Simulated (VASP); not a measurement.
# CeSnRu (C2/m) in VASP: notebook

One crystal, CeSnRu, is run at these levels: LDA, PBEsol+U; tasks: electric field gradients.

Everything below comes from runs of VASP 6.6.1. Logs are shortened: lines on timing, memory, paths and dates and some standing lists are left out, and cuts for length are marked.

## 1. Starting point

The structure is monoclinic, space group C2/m (No. 12). The conventional cell has a = 11.795 Å, b = 4.837 Å, c = 9.989 Å, α = 90.00°, β = 105.33°, γ = 90.00°. Around Ce (site symmetry m) lie 1 Ru at 2.31 Å. Around Ce (site symmetry m) lie 1 Ru at 2.31 Å. Around Sn (site symmetry m) lie 3 Ru at 2.70 to 2.80 Å and 1 Sn at 3.03 Å. Around Sn (site symmetry m) lie 3 Ru at 2.70 to 2.80 Å and 1 Sn at 3.03 Å. Ru (site symmetry m) has 1 Ce at 2.31 Å as nearest neighbours. Around Ru (site symmetry m) lie 1 Ce at 2.31 Å.

The cell is a database's computed one.

## 2. Electric field gradients, LDA, collinear spin, ferromagnetic start

Input file INCAR:

```
PREC = Accurate
ENCUT = 300
EDIFF = 1E-7
ISMEAR = -1
SIGMA = 0.05
LREAL = False
LASPH = True
NELM = 100
ALGO = Normal
ISIF = 2
LWAVE = False
LCHARG = False
ISPIN = 2
MAGMOM = 1 1 1 1 0 0 0 0 0 0 0 0
LORBIT = 11
LMAXMIX = 6
GGA = CA
LEFG = True
```

Input file KPOINTS:

```
regular mesh
0
Gamma
  3 3 2
```

Input file POSCAR:

```
CeSnRu
1.0
    5.8972577168     -2.4183578600      0.0000000000
    5.8972577168      2.4183578600      0.0000000000
   -2.6415727294      0.0000000000      9.6331202497
Ce Sn Ru
4 4 4
Direct
    0.8655237600      0.8655237600      0.5829337100
    0.1344762400      0.1344762400      0.4170662900
    0.1348896400      0.1348896400      0.9169448800
    0.8651103600      0.8651103600      0.0830551200
    0.5859974800      0.5859974800      0.1619578600
    0.5868012800      0.5868012800      0.6616901000
    0.4140025200      0.4140025200      0.8380421400
    0.4131987200      0.4131987200      0.3383099000
    0.1870165900      0.1870165900      0.1562287100
    0.8123999700      0.8123999700      0.3430240800
    0.8129834100      0.8129834100      0.8437712900
    0.1876000300      0.1876000300      0.6569759200
```

Potentials or basis: VASP PAW LDA potentials, release 64 (Ce, Sn_d, Ru_pv).

Started as:

```sh
cat potpaw_LDA.64/Ce/POTCAR potpaw_LDA.64/Sn_d/POTCAR potpaw_LDA.64/Ru_pv/POTCAR > POTCAR
mpirun -np 1 vasp_std > vasp.out
```

OUTCAR:

```text
PREC = Accurate
   ENCUT = 300
   EDIFF = 1E-7
   ISMEAR = -1
   LREAL = False
   LASPH = True
   NELM = 100
   ISIF = 2
   ISPIN = 2
   LORBIT = 11
   GGA = CA

 ion  position               nearest neighbor table
   1  0.866  0.866  0.583-  10 2.31  11 2.83   7 3.45   7 3.45
   2  0.134  0.134  0.417-  12 2.31   9 2.83   5 3.45   5 3.45
   3  0.135  0.135  0.917-   9 2.31  12 2.83   6 3.45   6 3.45
   4  0.865  0.865  0.083-  11 2.31  10 2.83   8 3.45   8 3.45
   5  0.586  0.586  0.162-   9 2.70   9 2.70  10 2.80   8 3.03   7 3.33   2 3.45   2 3.45
   6  0.587  0.587  0.662-  12 2.70  12 2.70  11 2.80   7 3.03   8 3.34   3 3.45   3 3.45
   7  0.414  0.414  0.838-  11 2.70  11 2.70  12 2.80   6 3.03   5 3.33   1 3.45   1 3.45
   8  0.413  0.413  0.338-  10 2.70  10 2.70   9 2.80   5 3.03   6 3.34   4 3.45   4 3.45
   9  0.187  0.187  0.156-   3 2.31   5 2.70   5 2.70   8 2.80   2 2.83  10 3.17  10 3.17
  10  0.812  0.812  0.343-   1 2.31   8 2.70   8 2.70   5 2.80   4 2.83   9 3.17   9 3.17
  11  0.813  0.813  0.844-   4 2.31   7 2.70   7 2.70   6 2.80   1 2.83  12 3.17  12 3.17
  12  0.188  0.188  0.657-   2 2.31   6 2.70   6 2.70   7 2.80   3 2.83  11 3.17  11 3.17

  LATTYP: Found a base centered monoclinic cell.
 ALAT       =    11.7945154336
 B/A-ratio  =     0.4100817662
 C/A-ratio  =     0.8468969605
 COS(beta)  =    -0.2644550686

  Lattice vectors:

 A1 = (   5.8972577168,  -2.4183578600,   0.0000000000)
 A2 = (   5.8972577168,   2.4183578600,   0.0000000000)
 A3 = (  -2.6415727294,   0.0000000000,   9.6331202497)

Analysis of symmetry for initial positions (statically):
=====================================================================
 Subroutine PRICEL returns:
 Original cell was already a primitive cell.

 Routine SETGRP: Setting up the symmetry group for a
 base centered monoclinic supercell.

 Subroutine GETGRP returns: Found  4 space group operations
 (whereof  4 operations were pure point group operations)
 out of a pool of  4 trial point group operations.

The static configuration has the point symmetry C_2h.

Analysis of symmetry for dynamics (positions and initial velocities):
=====================================================================
 Subroutine PRICEL returns:
 Original cell was already a primitive cell.

 Routine SETGRP: Setting up the symmetry group for a
 base centered monoclinic supercell.

 Subroutine GETGRP returns: Found  4 space group operations
 (whereof  4 operations were pure point group operations)
 out of a pool of  4 trial point group operations.

The dynamic configuration has the point symmetry C_2h.

Analysis of structural, dynamic, and magnetic symmetry:
=====================================================================
 Subroutine PRICEL returns:
 Original cell was already a primitive cell.

 Routine SETGRP: Setting up the symmetry group for a
 base centered monoclinic supercell.

 Subroutine GETGRP returns: Found  4 space group operations
 (whereof  4 operations were pure point group operations)
 out of a pool of  4 trial point group operations.

The overall configuration has the point symmetry C_2h.

 Subroutine INISYM returns: Found  4 space group operations
 (whereof  4 operations are pure point group operations),
 and found     1 'primitive' translations

----------------------------------------------------------------------------------------

                                     Primitive cell

  volume of cell :     274.7689

  direct lattice vectors                    reciprocal lattice vectors
     5.897257717 -2.418357860  0.000000000     0.084785170 -0.206751866  0.023249600
     5.897257717  2.418357860  0.000000000     0.084785170  0.206751866  0.023249600
    -2.641572729  0.000000000  9.633120250     0.000000000  0.000000000  0.103808525

  length of vectors
     6.373860943  6.373860943  9.988739271     0.224667316  0.224667316  0.103808525

  position of ions in fractional coordinates (direct lattice)
     0.865523760  0.865523760  0.582933710
     0.134476240  0.134476240  0.417066290
     0.134889640  0.134889640  0.916944880
     0.865110360  0.865110360  0.083055120
     0.585997480  0.585997480  0.161957860
     0.586801280  0.586801280  0.661690100
     0.414002520  0.414002520  0.838042140
     0.413198720  0.413198720  0.338309900
     0.187016590  0.187016590  0.156228710
     0.812399970  0.812399970  0.343024080
     0.812983410  0.812983410  0.843771290
     0.187600030  0.187600030  0.656975920

  ion indices of the primitive-cell ions
   primitive index   ion index
[... 113 lines left out ...]
  free energy    TOTEN  =       -95.06682873 eV

  energy without entropy =      -94.96355194  energy(sigma->0) =      -95.01519033

 E-fermi :   8.9950     XC(G=0): -11.5359

 val. band max:        8.9881966965   @ k =   0.3333   0.3333   0.5000
 cond. band min:       8.9968592733   @ k =   0.0000   0.0000   0.0000
 fundamental gap:      0.0086625768
 Fermi energy:         8.9950095444

 spin component 1

 k-point     1 :       0.0000    0.0000    0.0000
  band No.  band energies     occupation
      1     -33.6557      1.00000
      2     -33.6447      1.00000
      3     -33.6308      1.00000
      4     -33.6134      1.00000
      5     -33.1922      1.00000
      6     -33.1916      1.00000
[... 749 lines left out ...]
     91       9.3923      0.00035
     92       9.3936      0.00035
 Fermi energy:         8.9950095444

 spin component 2

 k-point     1 :       0.0000    0.0000    0.0000
  band No.  band energies     occupation
      1     -33.6557      1.00000
      2     -33.6447      1.00000
      3     -33.6308      1.00000
      4     -33.6134      1.00000
      5     -33.1922      1.00000
      6     -33.1916      1.00000
[... 749 lines left out ...]
     91       9.3916      0.00036
     92       9.3934      0.00035
 [bands above 92 left out]

------------------------ aborting loop because EDIFF is reached ----------------------------------------

  FORCE on cell =-STRESS in cart. coord.  units (eV):
  Direction    XX          YY          ZZ          XY          YZ          ZX
  --------------------------------------------------------------------------------------
  -------------------------------------------------------------------------------------
  Total       -9.3075363     -9.6638261     -9.6811787      0.0000000      0.0000000     -0.4265336
  in kB      -54.2722301    -56.3497558    -56.4509384      0.0000000      0.0000000     -2.4871166
  external PRESSURE =     -55.6909748 kB  Pullay stress =       0.0000000 kB

 VOLUME and BASIS-vectors are now :
 -----------------------------------------------------------------------------
  energy-cutoff  :      300.00
  volume of cell :      274.77
      direct lattice vectors                 reciprocal lattice vectors
     5.897257717 -2.418357860  0.000000000     0.084785170 -0.206751866  0.023249600
     5.897257717  2.418357860  0.000000000     0.084785170  0.206751866  0.023249600
    -2.641572729  0.000000000  9.633120250     0.000000000  0.000000000  0.103808525

 POSITION                                       TOTAL-FORCE (eV/Angst)
 -----------------------------------------------------------------------------------
      8.66857      0.00000      5.61547        -0.044543      0.000000     -0.051444
      0.48437      0.00000      4.01765         0.044543      0.000000      0.051444
     -0.83122      0.00000      8.83304         0.033232      0.000000      0.054388
      9.98416      0.00000      0.80008        -0.033232      0.000000     -0.054388
      6.48373      0.00000      1.56016         0.091156      0.000000      0.007980
      5.17313      0.00000      6.37414         0.075157      0.000000      0.010724
      2.66921      0.00000      8.07296        -0.091156      0.000000     -0.007980
      3.97981      0.00000      3.25898        -0.075157      0.000000     -0.010724
      1.79308      0.00000      1.50497        -0.013058      0.000000      0.020219
      8.67574      0.00000      3.30439         0.015751      0.000000      0.001917
      7.35986      0.00000      8.12815         0.013058      0.000000     -0.020219
      0.47720      0.00000      6.32873        -0.015751      0.000000     -0.001917
 -----------------------------------------------------------------------------------
    total drift:                                0.000000     -0.000000      0.000000

  FREE ENERGIE OF THE ION-ELECTRON SYSTEM (eV)
  ---------------------------------------------------
  free  energy   TOTEN  =       -95.0668287290 eV

  energy  without entropy=      -94.9635519367  energy(sigma->0) =      -95.01519033

 Electric field gradients (V/A^2)
---------------------------------------------------------------------
 ion       V_xx      V_yy      V_zz      V_xy      V_xz      V_yz
---------------------------------------------------------------------
   1    -128.912   -66.670   195.581     0.000    42.821     0.000
   2    -128.912   -66.670   195.581     0.000    42.821     0.000
   3    -131.468   -68.881   200.349     0.000    40.710     0.000
   4    -131.468   -68.881   200.349     0.000    40.710     0.000
   5      33.220  -162.907   129.688    -0.000   -51.789    -0.000
   6      34.925  -164.193   129.268     0.000   -51.073    -0.000
   7      33.220  -162.907   129.688    -0.000   -51.789    -0.000
   8      34.925  -164.193   129.268     0.000   -51.073    -0.000
   9     -68.008  -124.729   192.737     0.000   -63.314    -0.000
  10     -68.603  -125.365   193.968    -0.000   -63.412    -0.000
  11     -68.008  -124.729   192.737    -0.000   -63.314    -0.000
  12     -68.603  -125.365   193.968     0.000   -63.412    -0.000
---------------------------------------------------------------------

 Electric field gradients after diagonalization (V/A^2)
 (convention: |V_zz| > |V_xx| > |V_yy|)
----------------------------------------------------------------------
 ion       V_xx      V_yy      V_zz     asymmetry (V_yy - V_xx)/ V_zz
----------------------------------------------------------------------
   1    -134.468   -66.670   201.137       0.337
   2    -134.468   -66.670   201.137       0.337
   3    -136.390   -68.881   205.270       0.329
   4    -136.390   -68.881   205.270       0.329
   5     152.225    10.682  -162.907       0.869
   6     151.621    12.572  -164.193       0.847
   7     152.225    10.682  -162.907       0.869
   8     151.621    12.572  -164.193       0.847
   9    -124.729   -82.569   207.298       0.203
  10    -125.365   -83.115   208.480       0.203
  11    -124.729   -82.569   207.298       0.203
  12    -125.365   -83.115   208.480       0.203
----------------------------------------------------------------------

           NMR quadrupolar parameters

 Cq : quadrupolar parameter    Cq=e*Q*V_zz/h
 eta: asymmetry parameters     (V_yy - V_xx)/ V_zz
 Q  : nuclear electric quadrupole moment in mb (millibarn)
----------------------------------------------------------------------
 ion       Cq(MHz)       eta       Q (mb)
----------------------------------------------------------------------
   1       0.486       0.337       1.000
   2       0.486       0.337       1.000
   3       0.496       0.329       1.000
   4       0.496       0.329       1.000
   5      -0.394       0.869       1.000
   6      -0.397       0.847       1.000
   7      -0.394       0.869       1.000
   8      -0.397       0.847       1.000
   9       0.501       0.203       1.000
  10       0.504       0.203       1.000
  11       0.501       0.203       1.000
  12       0.504       0.203       1.000
----------------------------------------------------------------------

 total charge

# of ion       s       p       d       f       tot
--------------------------------------------------
    1        2.013   5.651   1.128   1.187   9.978
    2        2.013   5.651   1.128   1.187   9.978
    3        2.013   5.650   1.134   1.192   9.989
    4        2.013   5.650   1.134   1.192   9.989
    5        1.153   1.250   9.999   0.000  12.402
    6        1.153   1.251   9.999   0.000  12.403
    7        1.153   1.250   9.999   0.000  12.402
    8        1.153   1.251   9.999   0.000  12.403
    9        0.332   6.199   6.325   0.000  12.856
   10        0.333   6.199   6.322   0.000  12.854
   11        0.332   6.199   6.325   0.000  12.856
   12        0.333   6.199   6.322   0.000  12.854
--------------------------------------------------
tot         13.993  52.398  69.814   4.758 140.962

 magnetization (x)

# of ion       s       p       d       f       tot
--------------------------------------------------
    1        0.000   0.000  -0.000  -0.001  -0.001
    2        0.000   0.000  -0.000  -0.001  -0.001
    3        0.000   0.000  -0.000  -0.000  -0.000
    4        0.000   0.000  -0.000  -0.000  -0.000
    5        0.000   0.000  -0.000   0.000   0.000
    6        0.000   0.000  -0.000   0.000   0.000
    7        0.000   0.000  -0.000   0.000   0.000
    8        0.000   0.000  -0.000   0.000   0.000
    9       -0.000  -0.000   0.000   0.000   0.000
   10       -0.000  -0.000   0.000   0.000   0.000
   11       -0.000  -0.000   0.000   0.000   0.000
   12       -0.000  -0.000   0.000   0.000   0.000
--------------------------------------------------
tot         -0.000   0.000   0.000  -0.002  -0.002
```

Wall time 8.9 min (1 thread of Intel Xeon 6975P-C (Granite Rapids), shared host); peak memory 0.33 GiB.

What came out:

- Free energy: -95.0668 eV
- Largest force: 0.092 eV/Å
- Band gap on the k mesh: none (metal or under the smearing width)
- Net moment: 0.00 μB per cell
- Valence electrons inside the program's atomic spheres: Ce 9.98, 9.99; Sn 12.40; Ru 12.86, 12.85

Forces in eV/Å, atoms in the order of the input:
```
Ce  -0.045  0.000 -0.051
Ce   0.045  0.000  0.051
Ce   0.033  0.000  0.054
Ce  -0.033  0.000 -0.054
Sn   0.091  0.000  0.008
Sn   0.075  0.000  0.011
Sn  -0.091  0.000 -0.008
Sn  -0.075  0.000 -0.011
Ru  -0.013  0.000  0.020
Ru   0.016  0.000  0.002
Ru   0.013  0.000 -0.020
Ru  -0.016  0.000 -0.002
```

Electric field gradients, principal values (V/Å²):
| atom | Vxx | Vyy | Vzz |
| --- | --- | --- | --- |
| 1 Ce | -66.670 | -134.468 | 201.137 |
| 2 Ce | -66.670 | -134.468 | 201.137 |
| 3 Ce | -68.881 | -136.390 | 205.270 |
| 4 Ce | -68.881 | -136.390 | 205.270 |
| 5 Sn | 10.682 | 152.225 | -162.907 |
| 6 Sn | 12.572 | 151.621 | -164.193 |
| 7 Sn | 10.682 | 152.225 | -162.907 |
| 8 Sn | 12.572 | 151.621 | -164.193 |
| 9 Ru | -82.569 | -124.729 | 207.298 |
| 10 Ru | -83.115 | -125.365 | 208.480 |
| 11 Ru | -82.569 | -124.729 | 207.298 |
| 12 Ru | -83.115 | -125.365 | 208.480 |

Caveat: the k mesh is coarse (spacing up to 0.47 Å⁻¹), so the values aren't converged; the cutoff is under 1.25 times the usual one of these potentials, so pressure, stress and relaxed cells hold a basis-set (Pulay) error; the magnetic or orbital state may not be the lowest; spin-orbit coupling is left out, which moves the levels of the heavy elements; without U or exact exchange the f levels are misplaced, which can shift volumes.

(Part 1 of 2 ends here.)
